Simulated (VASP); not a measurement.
# Te2W in VASP: further runs

One slab, Te2W, is run at these levels: PBE; tasks: single point.

All numbers are computed with VASP 6.6.1; they aren't measurements. Logs are shortened: lines on timing, memory, paths and dates and some standing lists are left out, and cuts for length are marked.

## (1) The slab as given

The cell holds a slab with vacuum, 3 atoms: a = 3.561 Å, b = 3.561 Å, c = 15.587 Å, α = 90.00°, β = 90.00°, γ = 120.00°.

## (2) Single point, PBE

INCAR reads:

```
SYSTEM = Te2W
ALGO     = Normal         ! electronic algorithm
DIPOL    = 0.5 0.5 0.500
EDIFF    = 1E-7           ! SCF threshold, eV
ENCUT    = 460            ! plane-wave cutoff, eV
GGA      = PE             ! functional
IDIPOL   = 3            
ISIF     = 2              ! what is computed and relaxed
ISMEAR   = 0              ! smearing method
LASPH    = .TRUE.         ! aspherical terms in the spheres
LCHARG   = .FALSE.        ! write CHGCAR
LDIPOL   = .TRUE.       
LREAL    = .FALSE.        ! projectors in reciprocal space
LVACPOTAV= .TRUE.       
LVHAR    = .TRUE.       
LWAVE    = .FALSE.        ! write WAVECAR
NBANDS   = 24             ! bands
NELM     = 120            ! most SCF steps
PREC     = Accurate       ! precision mode
SIGMA    = 0.05           ! smearing width, eV
```

KPOINTS reads:

```
k-points
0
G
  7 7 1
  0 0 0
```

POSCAR reads:

```
Te2W
1.0
    3.5605951600      0.0000000000      0.0000000000
   -1.7802975800      3.0835658600      0.0000000000
    0.0000000000      0.0000000000     15.5865735768
Te W
2 1
Direct
    0.3333333333      0.6666666667      0.3849466960
    0.3333333333      0.6666666667      0.6150533040
    0.0000000000      0.0000000000      0.5000000000
```

Potentials or basis: VASP PAW PBE potentials, release 64 (Te, W_sv).

On the command line:

```bash
$ cat potpaw_PBE.64/Te/POTCAR potpaw_PBE.64/W_sv/POTCAR > POTCAR
$ mpirun -np 1 vasp_std > vasp.out
```

OUTCAR:

```text
SYSTEM = Te2W
   EDIFF = 1E-7
   ENCUT = 460
   GGA = PE
   ISIF = 2
   ISMEAR = 0
   LASPH = .TRUE.
   LREAL = .FALSE.
   NELM = 120
   PREC = Accurate

 Found      8 irreducible k-points:

 Following reciprocal coordinates:
            Coordinates               Weight
  0.000000  0.000000  0.000000      1.000000
  0.142857  0.000000  0.000000      6.000000
  0.285714  0.000000  0.000000      6.000000
  0.428571  0.000000  0.000000      6.000000
  0.142857  0.142857  0.000000      6.000000
  0.285714  0.142857  0.000000     12.000000
   k-points           NKPTS =      8   k-points in BZ     NKDIM =      8   number of bands    NBANDS=     24
   number of dos      NEDOS =    301   number of ions     NIONS =      3
   total plane-waves  NPLWV =  87808
   dimension x,y,z NGX =    28 NGY =   28 NGZ =  112
   dimension x,y,z NGXF=    56 NGYF=   56 NGZF=  224
   ions per type =               2   1
   NGX,Y,Z   is equivalent  to a cutoff of  13.07, 13.07, 11.95 a.u.
   NGXF,Y,Z  is equivalent  to a cutoff of  26.15, 26.15, 23.89 a.u.
 SYSTEM =  Te2W
   PREC   = accura    normal or accurate (medium, high low for compatibility)
   ISTART =      0    job   : 0-new  1-cont  2-samecut
   ICHARG =      2    charge: 1-file 2-atom 10-const
   ISPIN  =      1    spin polarized calculation?
   LNONCOLLINEAR =      F non collinear calculations
   LSORBIT =      F    spin-orbit coupling
   LASPH  =      T    aspherical Exc in radial PAW
   ENCUT  =  460.0 eV  33.81 Ry    5.81 a.u.   6.23  6.23 27.26*2*pi/ulx,y,z
   NELM   =    120;   NELMIN=  2; NELMDL= -5     # of ELM steps
   EDIFF  = 0.1E-06   stopping-criterion for ELM
   LREAL  =      F    real-space projection
   EDIFFG = 0.1E-05   stopping-criterion for IOM
   NSW    =      0    number of steps for IOM
   IBRION =     -1    ionic relax: 0-MD 1-quasi-New 2-CG
   NFREE  =      0    steps in history (QN), initial steepest desc. (CG)
   ISIF   =      2    stress and relaxation
   ISYM   =      2    0-nonsym 1-usesym 2-fastsym
   POTIM  = 0.5000    time-step for ionic-motion
   TEBEG  =    0.0;   TEEND  =   0.0 temperature during run
   PSTRESS=    0.0 pullay stress
   NELECT =      26.0000    total number of electrons
   NUPDOWN=      -1.0000    fix difference up-down
   EMIN   =  10.00;   EMAX   =-10.00  energy-range for DOS
   EFERMI =   0.00;   METHOD = LEGACY
   ISMEAR =     0;   SIGMA  =   0.05  broadening in eV -4-tet -1-fermi 0-gaus
   EFERMI_NEDOS =   21; number of points for ismear=-14 and -15
   IALGO  =     38    algorithm
   IMIX   =      4    mixing-type and parameters
     AMIX     =   0.40;   BMIX     =  1.00
     AMIX_MAG =   1.60;   BMIX_MAG =  1.00
  volume/ion in A,a.u.               =      57.04       384.95
  Fermi-wavevector in a.u.,A,eV,Ry     =   0.873555  1.650780 10.382593  0.763099
  Thomas-Fermi vector in A             =   1.992962
   LORBIT       =      0    0 simple, 1 ext, 2 COOP (PROOUT), +10 PAW based schemes
   GGA     = PE    functional components
   LHFCALC =     F    Hartree Fock is set to
   AEXX    =    0.0000 exact exchange contribution
   IVDW    =     0    specifies the selected vdW correction
   LEPSILON=     F    determine dielectric tensor
   LRPA    =     F    only Hartree local field effects (RPA)
 non-spin polarized calculation
 Gauss-broadening in eV      SIGMA  =   0.05
  energy-cutoff  :      460.00
  volume of cell :      171.13
 maximum number of plane-waves:      3871
 NGX is ok and might be reduce to    28
   NGX = 13   NGY = 13   NGZ = 55

 dipolmoment           0.000000      0.000000      0.000000 electrons x Angstroem

 number of electron      26.0000001 magnetization

 dipolmoment           0.000000      0.000000     -0.000000 electrons x Angstroem

 Free energy of the ion-electron system (eV)
  ---------------------------------------------------
  ext. energy  EPLUGINS =         0.00000000
  ---------------------------------------------------
  free energy    TOTEN  =       -19.43050868 eV

  energy without entropy =      -19.43050868  energy(sigma->0) =      -19.43050868

 E-fermi :   0.9572     XC(G=0):  -5.3472

 val. band max:        0.6005647705   @ k =   0.2857   0.2857   0.0000
 cond. band min:       2.1280039974   @ k =   0.2857   0.2857   0.0000
 fundamental gap:      1.5274392269
 Fermi energy:         0.9571945956

 k-point     1 :       0.0000    0.0000    0.0000
  band No.  band energies     occupation
      1     -73.1221      2.00000
      2     -37.3257      2.00000
      3     -37.3045      2.00000
      4     -37.3045      2.00000
      5     -12.2015      2.00000
      6     -10.9738      2.00000
[... 16 lines left out ...]
     23       9.2826      0.00000
     24       9.6299      0.00000

 k-point     2 :       0.1429    0.0000    0.0000
  band No.  band energies     occupation
      1     -73.1215      2.00000
      2     -37.3227      2.00000
      3     -37.3219      2.00000
      4     -37.3089      2.00000
      5     -11.9127      2.00000
      6     -10.7909      2.00000
[... 16 lines left out ...]
     23       9.0269      0.00000
     24       9.5534      0.00000

 k-point     3 :       0.2857    0.0000    0.0000
  band No.  band energies     occupation
      1     -73.1202      2.00000
      2     -37.3633      2.00000
      3     -37.3186      2.00000
      4     -37.3135      2.00000
      5     -11.1376      2.00000
      6     -10.3087      2.00000
[... 16 lines left out ...]
     23       8.8192      0.00000
     24       9.7174      0.00000

 k-point     4 :       0.4286    0.0000    0.0000
  band No.  band energies     occupation
      1     -73.1191      2.00000
      2     -37.3957      2.00000
      3     -37.3264      2.00000
      4     -37.3068      2.00000
      5     -10.2784      2.00000
      6      -9.8081      2.00000
[... 16 lines left out ...]
     23       8.9375      0.00000
     24       9.0041      0.00000

 k-point     5 :       0.1429    0.1429    0.0000
  band No.  band energies     occupation
      1     -73.1206      2.00000
      2     -37.3496      2.00000
      3     -37.3184      2.00000
      4     -37.3159      2.00000
      5     -11.3775      2.00000
      6     -10.4552      2.00000
[... 16 lines left out ...]
     23       9.0880      0.00000
     24       9.6460      0.00000

 k-point     6 :       0.2857    0.1429    0.0000
  band No.  band energies     occupation
      1     -73.1194      2.00000
      2     -37.3809      2.00000
      3     -37.3323      2.00000
      4     -37.3083      2.00000
      5     -10.5214      2.00000
      6      -9.9366      2.00000
[... 16 lines left out ...]
     23       8.6292      0.00000
     24       9.3325      0.00000

 [... further k-points ...]

------------------------ aborting loop because EDIFF is reached ----------------------------------------

  FORCE on cell =-STRESS in cart. coord.  units (eV):
  Direction    XX          YY          ZZ          XY          YZ          ZX
  --------------------------------------------------------------------------------------
  -------------------------------------------------------------------------------------
  Total        0.3618090      0.3618090      1.0718807      0.0000000      0.0000000      0.0000000
  in kB        3.3873763      3.3873763     10.0353047      0.0000000      0.0000000      0.0000000
  external PRESSURE =       5.6033524 kB  Pullay stress =       0.0000000 kB

 VOLUME and BASIS-vectors are now :
 -----------------------------------------------------------------------------
  energy-cutoff  :      460.00
  volume of cell :      171.13
      direct lattice vectors                 reciprocal lattice vectors
     3.560595160  0.000000000  0.000000000     0.280851924  0.162149934  0.000000000
    -1.780297580  3.083565860  0.000000000     0.000000000  0.324299868  0.000000000
     0.000000000  0.000000000 15.586573577     0.000000000  0.000000000  0.064157783

 POSITION                                       TOTAL-FORCE (eV/Angst)
 -----------------------------------------------------------------------------------
     -0.00000      2.05571      6.00000         0.000000      0.000000     -0.302791
     -0.00000      2.05571      9.58657        -0.000000      0.000000      0.302791
      0.00000      0.00000      7.79329        -0.000000      0.000000     -0.000000
 -----------------------------------------------------------------------------------
    total drift:                                0.000000     -0.000000     -0.000000

  FREE ENERGIE OF THE ION-ELECTRON SYSTEM (eV)
  ---------------------------------------------------
  free  energy   TOTEN  =       -19.4305086805 eV

  energy  without entropy=      -19.4305086805  energy(sigma->0) =      -19.43050868

 vacuum level on the upper side and lower side of the slab         5.544         5.544
```

It took 33 s on 1 thread of AMD EPYC 9R14 (Zen 4), shared host; peak memory 0.24 GiB.

The run converged, but some of its settings lie outside the range that counts as converged, so its numbers aren't taken as properties of the slab.

Results:

| Quantity | Value |
| --- | --- |
| Free energy | -19.4305 eV |
| Largest force | 0.303 eV/Å |
| Band gap on the k mesh | 1.53 eV, direct |
| Ionisation potential of the upper face | 4.94 eV |

Caveat: spin-orbit coupling is left out, which moves the levels of the heavy elements.

## (3) Single point, PBE

INCAR: that of step 2 with these lines changed.

```diff
@@ -19,2 +19,2 @@
 PREC     = Accurate       ! precision mode
-SIGMA    = 0.05           ! smearing width, eV
+SIGMA    = 0.02           ! smearing width, eV
```

KPOINTS is that of step 2.

POSCAR is that of step 2.

Potentials or basis: VASP PAW PBE potentials, release 64 (Te, W_sv).

On the command line:

```bash
$ cat potpaw_PBE.64/Te/POTCAR potpaw_PBE.64/W_sv/POTCAR > POTCAR
$ mpirun -np 1 vasp_std > vasp.out
```

Run time: 33 s. Hardware: 1 thread of AMD EPYC 9R14 (Zen 4), shared host; peak memory 0.24 GiB.

These settings aren't checked as converged: the numbers below hold their error.

What came out:

```
Free energy                            : -19.4305 eV
Largest force                          : 0.303 eV/Å
Band gap on the k mesh                 : 1.53 eV, direct
Ionisation potential of the upper face : 4.94 eV
```

Caveat: spin-orbit coupling is left out, which moves the levels of the heavy elements.

## (4) Single point, PBE

This run uses another cell than the first one, of 42.40 Å³/atom, 0.743 times its volume.

INCAR: that of step 3 with these lines changed.

```diff
@@ -19,2 +19,2 @@
 PREC     = Accurate       ! precision mode
-SIGMA    = 0.02           ! smearing width, eV
+SIGMA    = 0.05           ! smearing width, eV
```

KPOINTS reads:

```
k-points
0
G
  9 9 1
  0 0 0
```

POSCAR reads:

```
Te2W
1.0
    3.5605951600      0.0000000000      0.0000000000
   -1.7802975800      3.0835658600      0.0000000000
    0.0000000000      0.0000000000     11.5865735768
Te W
2 1
Direct
    0.3333333333      0.6666666667      0.3452271695
    0.3333333333      0.6666666667      0.6547728305
    0.0000000000      0.0000000000      0.5000000000
```

Potentials or basis: VASP PAW PBE potentials, release 64 (Te, W_sv).

On the command line:

```bash
$ cat potpaw_PBE.64/Te/POTCAR potpaw_PBE.64/W_sv/POTCAR > POTCAR
$ mpirun -np 1 vasp_std > vasp.out
```

OUTCAR:

```text
SYSTEM = Te2W
   EDIFF = 1E-7
   ENCUT = 460
   GGA = PE
   ISIF = 2
   ISMEAR = 0
   LASPH = .TRUE.
   LREAL = .FALSE.
   NELM = 120
   PREC = Accurate

 Found     12 irreducible k-points:

 Following reciprocal coordinates:
            Coordinates               Weight
  0.000000  0.000000  0.000000      1.000000
  0.111111 -0.000000  0.000000      6.000000
  0.222222 -0.000000  0.000000      6.000000
  0.333333 -0.000000  0.000000      6.000000
  0.444444 -0.000000  0.000000      6.000000
  0.111111  0.111111  0.000000      6.000000
   k-points           NKPTS =     12   k-points in BZ     NKDIM =     12   number of bands    NBANDS=     24
   number of dos      NEDOS =    301   number of ions     NIONS =      3
   total plane-waves  NPLWV =  65856
   dimension x,y,z NGX =    28 NGY =   28 NGZ =   84
   dimension x,y,z NGXF=    56 NGYF=   56 NGZF=  168
   ions per type =               2   1
   NGX,Y,Z   is equivalent  to a cutoff of  13.07, 13.07, 12.05 a.u.
   NGXF,Y,Z  is equivalent  to a cutoff of  26.15, 26.15, 24.10 a.u.
 SYSTEM =  Te2W
   PREC   = accura    normal or accurate (medium, high low for compatibility)
   ISTART =      0    job   : 0-new  1-cont  2-samecut
   ICHARG =      2    charge: 1-file 2-atom 10-const
[... 59 lines left out ...]

 E-fermi :   3.2014     XC(G=0):  -7.0499

 val. band max:        2.7304991813   @ k =   0.3333   0.3333   0.0000
 cond. band min:       3.7460680603   @ k =   0.3333   0.3333   0.0000
 fundamental gap:      1.0155688789
 Fermi energy:         3.2013749775

 k-point     1 :       0.0000    0.0000    0.0000
  band No.  band energies     occupation
      1     -71.2031      2.00000
      2     -35.4084      2.00000
      3     -35.3848      2.00000
      4     -35.3848      2.00000
      5     -10.2831      2.00000
      6      -9.0555      2.00000
[... 151 lines left out ...]
     23      11.6001      0.00000
     24      12.2753      0.00000

 [... further k-points ...]

------------------------ aborting loop because EDIFF is reached ----------------------------------------

  FORCE on cell =-STRESS in cart. coord.  units (eV):
  Direction    XX          YY          ZZ          XY          YZ          ZX
  --------------------------------------------------------------------------------------
  -------------------------------------------------------------------------------------
  Total        0.3466534      0.3466534      1.1127260     -0.0000000      0.0000000      0.0000000
  in kB        4.3659141      4.3659141     14.0141885     -0.0000000      0.0000000      0.0000000
  external PRESSURE =       7.5820056 kB  Pullay stress =       0.0000000 kB

 VOLUME and BASIS-vectors are now :
 -----------------------------------------------------------------------------
  energy-cutoff  :      460.00
  volume of cell :      127.21
      direct lattice vectors                 reciprocal lattice vectors
     3.560595160  0.000000000  0.000000000     0.280851924  0.162149934  0.000000000
    -1.780297580  3.083565860  0.000000000     0.000000000  0.324299868  0.000000000
     0.000000000  0.000000000 11.586573577     0.000000000  0.000000000  0.086306792

 POSITION                                       TOTAL-FORCE (eV/Angst)
 -----------------------------------------------------------------------------------
     -0.00000      2.05571      4.00000        -0.000000     -0.000000     -0.304812
     -0.00000      2.05571      7.58657         0.000000     -0.000000      0.304812
      0.00000      0.00000      5.79329        -0.000000      0.000000      0.000000
 -----------------------------------------------------------------------------------
    total drift:                                0.000000     -0.000000     -0.000000

  FREE ENERGIE OF THE ION-ELECTRON SYSTEM (eV)
  ---------------------------------------------------
  free  energy   TOTEN  =       -19.4281097715 eV

  energy  without entropy=      -19.4281097715  energy(sigma->0) =      -19.42810977
```

stdout:

```text
POSCAR found type information on POSCAR TeW
 POSCAR found :  2 types and       3 ions
 scaLAPACK will be used
 LDA part: xc-table for (Slater+PW92), standard interpolation
 POSCAR, INCAR and KPOINTS ok, starting setup
 FFT: planning ... GRIDC
[... 27 lines left out ...]
|           W    W  A    A  R    R  N    N  II  N    N   GGGG   !!!           |
|                                                                             |
|     Did not find any points to average over, which means that no vacuum     |
|     field-free region was found. Please increase the size of  your cell     |
|     in the dimension of the dipole correction to obtain accurate            |
|     workfunction values.                                                    |
|                                                                             |
 -----------------------------------------------------------------------------
```

Wall time 27 s (1 thread of AMD EPYC 9R14 (Zen 4), shared host); peak memory 0.21 GiB.

These settings aren't checked as converged: the numbers below hold their error.

What came out:

| Property | Result |
| --- | --- |
| Free energy | -19.4281 eV |
| Largest force | 0.305 eV/Å |
| Band gap on the k mesh | 1.02 eV, direct |

Caveat: spin-orbit coupling is left out, which moves the levels of the heavy elements.
